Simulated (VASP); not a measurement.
# Ca2Si in VASP: reference runs

Reference runs on Ca2Si: the cell as given.

Everything below comes from runs of VASP 6.6.1. Logs are shortened: lines on timing, memory, paths and dates and some standing lists are left out, and cuts for length are marked.

## Step 1: The undisturbed slab

The cell holds a slab with vacuum, 9 atoms: a = 5.070 Å, b = 5.070 Å, c = 25.350 Å, α = 90.00°, β = 90.00°, γ = 120.00°.

## Step 2: Single point, PBE (the (1 1 1) slab of Ca2Si, cut from the database cell, not relaxed)

INCAR

```
PREC     = Accurate       # precision mode
ENCUT    = 520            # plane-wave cutoff, eV
EDIFF    = 1E-7           # SCF threshold, eV
ISMEAR   = -1             # smearing method
SIGMA    = 0.05           # smearing width, eV
LREAL    = F              # projectors in reciprocal space
LASPH    = T              # aspherical terms in the spheres
NELM     = 60             # most SCF steps
ALGO     = Normal         # electronic algorithm
ISIF     = 2              # what is computed and relaxed
LWAVE    = F              # write WAVECAR
LCHARG   = T              # write CHGCAR
LDIPOL   = T            
IDIPOL   = 3            
DIPOL    = 0.5 0.5 0.500
GGA      = PE             # functional
LELF     = T              # ELF
LVHAR    = T            
LVACPOTAV= T            
NBANDS   = 46             # bands
```

KPOINTS

```
regular mesh
0
Gamma
  6 6 1
```

POSCAR

```
Ca2Si
1.0
    5.0702848783      0.0000000000      0.0000000000
   -2.5351424392      4.3909955090      0.0000000000
    0.0000000000      0.0000000000     25.3496756687
Ca Si
6 3
Direct
    0.0000000000      0.0000000000      0.2958617735
    0.3333333333      0.6666666667      0.3775170641
    0.6666666667      0.3333333333      0.4591723547
    0.0000000000      0.0000000000      0.5408276453
    0.3333333333      0.6666666667      0.6224829359
    0.6666666667      0.3333333333      0.7041382265
    0.6666666667      0.3333333333      0.3366894188
    0.3333333333      0.6666666667      0.5000000000
    0.0000000000      0.0000000000      0.6633105812
```

Potentials or basis: VASP PAW PBE potentials, release 64 (Ca_sv, Si).

The run is started by

```bash
> cat potpaw_PBE.64/Ca_sv/POTCAR potpaw_PBE.64/Si/POTCAR > POTCAR
> mpirun -np 1 vasp_std > vasp.out
```

OUTCAR:

```text
PREC = Accurate
   ENCUT = 520
   EDIFF = 1E-7
   ISMEAR = -1
   LREAL = F
   LASPH = T
   NELM = 60
   ISIF = 2
   GGA = PE

 ion  position               nearest neighbor table
   1  0.000  0.000  0.296-   7 3.10   7 3.10   7 3.10
   2  0.333  0.667  0.378-   8 3.10   7 3.10   7 3.10   7 3.10
   3  0.667  0.333  0.459-   7 3.10   8 3.10   8 3.10   8 3.10
   4  0.000  0.000  0.541-   9 3.10   8 3.10   8 3.10   8 3.10
   5  0.333  0.667  0.622-   8 3.10   9 3.10   9 3.10   9 3.10
   6  0.667  0.333  0.704-   9 3.10   9 3.10   9 3.10
   7  0.667  0.333  0.337-   3 3.10   2 3.10   2 3.10   1 3.10   1 3.10   1 3.10   2 3.10
   8  0.333  0.667  0.500-   2 3.10   5 3.10   3 3.10   3 3.10   4 3.10   4 3.10   4 3.10   3 3.10

   9  0.000  0.000  0.663-   4 3.10   5 3.10   6 3.10   5 3.10   6 3.10   6 3.10   5 3.10

  LATTYP: Found a hexagonal cell.
 ALAT       =     5.0702848783
 C/A-ratio  =     4.9996551036

  Lattice vectors:

 A1 = (   5.0702848783,   0.0000000000,   0.0000000000)
 A2 = (  -2.5351424392,   4.3909955090,   0.0000000000)
 A3 = (   0.0000000000,   0.0000000000,  25.3496756687)

Analysis of symmetry for initial positions (statically):
=====================================================================
 Subroutine PRICEL returns:
 Original cell was already a primitive cell.

 Routine SETGRP: Setting up the symmetry group for a
 hexagonal supercell.

 Subroutine GETGRP returns: Found 12 space group operations
 (whereof  6 operations were pure point group operations)
 out of a pool of 24 trial point group operations.

The static configuration has the point symmetry C_3v.
 The point group associated with its full space group is D_3d.

Analysis of symmetry for dynamics (positions and initial velocities):
=====================================================================
 Subroutine PRICEL returns:
 Original cell was already a primitive cell.

 Routine SETGRP: Setting up the symmetry group for a
 hexagonal supercell.

 Subroutine GETGRP returns: Found 12 space group operations
 (whereof  6 operations were pure point group operations)
 out of a pool of 24 trial point group operations.

The dynamic configuration has the point symmetry C_3v.
 The point group associated with its full space group is D_3d.

 Subroutine INISYM returns: Found 12 space group operations
 (whereof  6 operations are pure point group operations),
 and found     1 'primitive' translations

----------------------------------------------------------------------------------------

                                     Primitive cell

  volume of cell :     564.3750

  direct lattice vectors                    reciprocal lattice vectors
     5.070284878  0.000000000  0.000000000     0.197227577  0.113869395  0.000000000
    -2.535142439  4.390995509  0.000000000     0.000000000  0.227738789  0.000000000
     0.000000000  0.000000000 25.349675669     0.000000000  0.000000000  0.039448236

  length of vectors
     5.070284878  5.070284878 25.349675669     0.227738789  0.227738789  0.039448236

  position of ions in fractional coordinates (direct lattice)
     0.000000000  0.000000000  0.295861774
     0.333333333  0.666666667  0.377517064
     0.666666667  0.333333333  0.459172355
     0.000000000  0.000000000  0.540827645
     0.333333333  0.666666667  0.622482936
     0.666666667  0.333333333  0.704138226
     0.666666667  0.333333333  0.336689419
     0.333333333  0.666666667  0.500000000
     0.000000000  0.000000000  0.663310581

  ion indices of the primitive-cell ions
   primitive index   ion index
                 1           1
                 2           2
                 3           3
                 4           4
                 5           5
                 6           6
                 7           7
                 8           8
                 9           9

----------------------------------------------------------------------------------------

 KPOINTS: regular mesh

Automatic generation of k-mesh.
 Grid dimensions read from file:
 generate k-points for:    6    6    1

 Generating k-lattice:

  Cartesian coordinates                     Fractional coordinates (reciprocal lattice)
     0.032871263  0.018978232  0.000000000     0.166666667 -0.000000000  0.000000000
     0.000000000  0.037956465  0.000000000     0.000000000  0.166666667  0.000000000
     0.000000000  0.000000000  0.039448236     0.000000000  0.000000000  1.000000000

  Length of vectors
     0.037956465  0.037956465  0.039448236

  Shift w.r.t. Gamma in fractional coordinates (k-lattice)
     0.000000000  0.000000000  0.000000000

 Subroutine IBZKPT returns following result:
 ===========================================

 Found      7 irreducible k-points:

 Following reciprocal coordinates:
            Coordinates               Weight
  0.000000  0.000000  0.000000      1.000000
  0.166667  0.000000  0.000000      6.000000
  0.333333  0.000000  0.000000      6.000000
  0.500000  0.000000  0.000000      3.000000
  0.166667  0.166667  0.000000      6.000000
  0.333333  0.166667  0.000000     12.000000
  0.333333  0.333333  0.000000      2.000000
   k-points           NKPTS =      7   k-points in BZ     NKDIM =      7   number of bands    NBANDS=     46
   number of dos      NEDOS =    301   number of ions     NIONS =      9
   total plane-waves  NPLWV = 307200
   dimension x,y,z NGX =    40 NGY =   40 NGZ =  192
   dimension x,y,z NGXF=    80 NGYF=   80 NGZF=  384
   ions per type =               6   3
   NGX,Y,Z   is equivalent  to a cutoff of  13.12, 13.12, 12.59 a.u.
   NGXF,Y,Z  is equivalent  to a cutoff of  26.23, 26.23, 25.18 a.u.
 SYSTEM =  unknown system
   PREC   = accura    normal or accurate (medium, high low for compatibility)
   ISTART =      0    job   : 0-new  1-cont  2-samecut
   ICHARG =      2    charge: 1-file 2-atom 10-const
   ISPIN  =      1    spin polarized calculation?
   LNONCOLLINEAR =      F non collinear calculations
   LSORBIT =      F    spin-orbit coupling
   LASPH  =      T    aspherical Exc in radial PAW
   ENCUT  =  520.0 eV  38.22 Ry    6.18 a.u.   9.43  9.43 47.13*2*pi/ulx,y,z
   NELM   =     60;   NELMIN=  2; NELMDL= -5     # of ELM steps
   EDIFF  = 0.1E-06   stopping-criterion for ELM
   LREAL  =      F    real-space projection
   EDIFFG = 0.1E-05   stopping-criterion for IOM
   NSW    =      0    number of steps for IOM
   IBRION =     -1    ionic relax: 0-MD 1-quasi-New 2-CG
   NFREE  =      0    steps in history (QN), initial steepest desc. (CG)
   ISIF   =      2    stress and relaxation
   ISYM   =      2    0-nonsym 1-usesym 2-fastsym
   POTIM  = 0.5000    time-step for ionic-motion
   TEBEG  =    0.0;   TEEND  =   0.0 temperature during run
   PSTRESS=    0.0 pullay stress
   NELECT =      72.0000    total number of electrons
   NUPDOWN=      -1.0000    fix difference up-down
   EMIN   =  10.00;   EMAX   =-10.00  energy-range for DOS
   EFERMI =   0.00;   METHOD = LEGACY
   ISMEAR =    -1;   SIGMA  =   0.05  broadening in eV -4-tet -1-fermi 0-gaus
   EFERMI_NEDOS =   21; number of points for ismear=-14 and -15
   IALGO  =     38    algorithm
   IMIX   =      4    mixing-type and parameters
     AMIX     =   0.40;   BMIX     =  1.00
     AMIX_MAG =   1.60;   BMIX_MAG =  1.00
  volume/ion in A,a.u.               =      62.71       423.18
  Fermi-wavevector in a.u.,A,eV,Ry     =   0.824131  1.557382  9.240974  0.679192
  Thomas-Fermi vector in A             =   1.935763
   LORBIT       =      0    0 simple, 1 ext, 2 COOP (PROOUT), +10 PAW based schemes
   GGA     = PE    functional components
   LHFCALC =     F    Hartree Fock is set to
   AEXX    =    0.0000 exact exchange contribution
   IVDW    =     0    specifies the selected vdW correction
   LEPSILON=     F    determine dielectric tensor
   LRPA    =     F    only Hartree local field effects (RPA)
 non-spin polarized calculation
  energy-cutoff  :      520.00
  volume of cell :      564.37
 maximum number of plane-waves:     15254
 NGX is ok and might be reduce to    40
   NGX = 19   NGY = 19   NGZ = 95

 dipolmoment           0.000000      0.000000      0.000000 electrons x Angstroem

 number of electron      72.0000001 magnetization

 dipolmoment           0.000000      0.000000     -0.000001 electrons x Angstroem

 Free energy of the ion-electron system (eV)
  ---------------------------------------------------
  ext. energy  EPLUGINS =         0.00000000
  ---------------------------------------------------
  free energy    TOTEN  =       -30.48684087 eV

  energy without entropy =      -30.48658382  energy(sigma->0) =      -30.48671235

 E-fermi :   0.1700     XC(G=0):  -4.7566

 val. band max:       -0.2533430154   @ k =   0.3333   0.3333   0.0000
 cond. band min:       0.4890881507   @ k =   0.5000   0.0000   0.0000
 fundamental gap:      0.7424311661
 Fermi energy:         0.1699709986

 k-point     1 :       0.0000    0.0000    0.0000
  band No.  band energies     occupation
      1     -41.6965      2.00000
      2     -41.6965      2.00000
      3     -40.8696      2.00000
      4     -40.8504      2.00000
      5     -40.8261      2.00000
      6     -40.8236      2.00000
[... 38 lines left out ...]
     45       2.0960      0.00000
     46       2.5553      0.00000

 k-point     2 :       0.1667    0.0000    0.0000
  band No.  band energies     occupation
      1     -41.6964      2.00000
      2     -41.6964      2.00000
      3     -40.8677      2.00000
      4     -40.8504      2.00000
      5     -40.8266      2.00000
      6     -40.8248      2.00000
[... 237 lines left out ...]
 k-point     7 :       0.3333    0.3333    0.0000
  band No.  band energies     occupation
      1     -41.6962      2.00000
      2     -41.6962      2.00000
      3     -40.8556      2.00000
      4     -40.8556      2.00000
      5     -40.8289      2.00000
      6     -40.8289      2.00000
[... 38 lines left out ...]
     45       2.4176      0.00000
     46       2.6306      0.00000

------------------------ aborting loop because EDIFF is reached ----------------------------------------

  FORCE on cell =-STRESS in cart. coord.  units (eV):
  Direction    XX          YY          ZZ          XY          YZ          ZX
  --------------------------------------------------------------------------------------
  -------------------------------------------------------------------------------------
  Total       -3.3512344     -3.3512344      0.0527862      0.0000000      0.0000000      0.0000000
  in kB       -9.5136600     -9.5136600      0.1498521      0.0000000      0.0000000      0.0000000
  external PRESSURE =      -6.2924893 kB  Pullay stress =       0.0000000 kB

 VOLUME and BASIS-vectors are now :
 -----------------------------------------------------------------------------
  energy-cutoff  :      520.00
  volume of cell :      564.37
      direct lattice vectors                 reciprocal lattice vectors
     5.070284878  0.000000000  0.000000000     0.197227577  0.113869395  0.000000000
    -2.535142439  4.390995509  0.000000000     0.000000000  0.227738789  0.000000000
     0.000000000  0.000000000 25.349675669     0.000000000  0.000000000  0.039448236

 POSITION                                       TOTAL-FORCE (eV/Angst)
 -----------------------------------------------------------------------------------
      0.00000      0.00000      7.50000        -0.000000      0.000000      0.099340
     -0.00000      2.92733      9.56994         0.000000     -0.000000      0.018005
      2.53514      1.46367     11.63987         0.000000     -0.000000      0.023815
      0.00000      0.00000     13.70981        -0.000000      0.000000     -0.023815
     -0.00000      2.92733     15.77974        -0.000000      0.000000     -0.018005
      2.53514      1.46367     17.84968         0.000000     -0.000000     -0.099340
      2.53514      1.46367      8.53497         0.000000      0.000000     -0.156992
     -0.00000      2.92733     12.67484        -0.000000     -0.000000     -0.000000
      0.00000      0.00000     16.81471        -0.000000     -0.000000      0.156992
 -----------------------------------------------------------------------------------
    total drift:                                0.000000     -0.000000     -0.000023

  FREE ENERGIE OF THE ION-ELECTRON SYSTEM (eV)
  ---------------------------------------------------
  free  energy   TOTEN  =       -30.4868408745 eV

  energy  without entropy=      -30.4865838230  energy(sigma->0) =      -30.48671235

 vacuum level on the upper side and lower side of the slab         2.533         2.533
```

It took 3.6 min on 1 thread of Intel Xeon 6975P-C (Granite Rapids), shared host; peak memory 0.66 GiB.

Results:

| Quantity | Value |
| --- | --- |
| Free energy | -30.4868 eV |
| Largest force | 0.157 eV/Å |
| Band gap on the k mesh | 0.74 eV, indirect (least direct gap 0.77 eV) |
| Ionisation potential of the upper face | 2.79 eV |

Forces on the atoms (eV/Å):
```
Ca   0.000  0.000  0.099
Ca   0.000  0.000  0.018
Ca   0.000  0.000  0.024
Ca   0.000  0.000 -0.024
Ca   0.000  0.000 -0.018
Ca   0.000  0.000 -0.099
Si   0.000  0.000 -0.157
Si   0.000  0.000  0.000
Si   0.000  0.000  0.157
```

Levels at points of the mesh, in eV from the valence-band top:
| k point | band 32 | band 33 | band 34 | band 35 | band 36 | band 37 | band 38 | band 39 | band 40 | band 41 |
| --- | --- | --- | --- | --- | --- | --- | --- | --- | --- | --- |
| (0.00, 0.00, 0.00) | -0.34 | -0.24 | -0.24 | -0.12 | -0.12 | 0.99 | 1.21 | 1.92 | 1.92 | 2.05 |
| (0.50, 0.00, 0.00) | -0.32 | -0.08 | -0.07 | -0.03 | -0.03 | 0.74 | 1.23 | 1.76 | 1.89 | 2.05 |
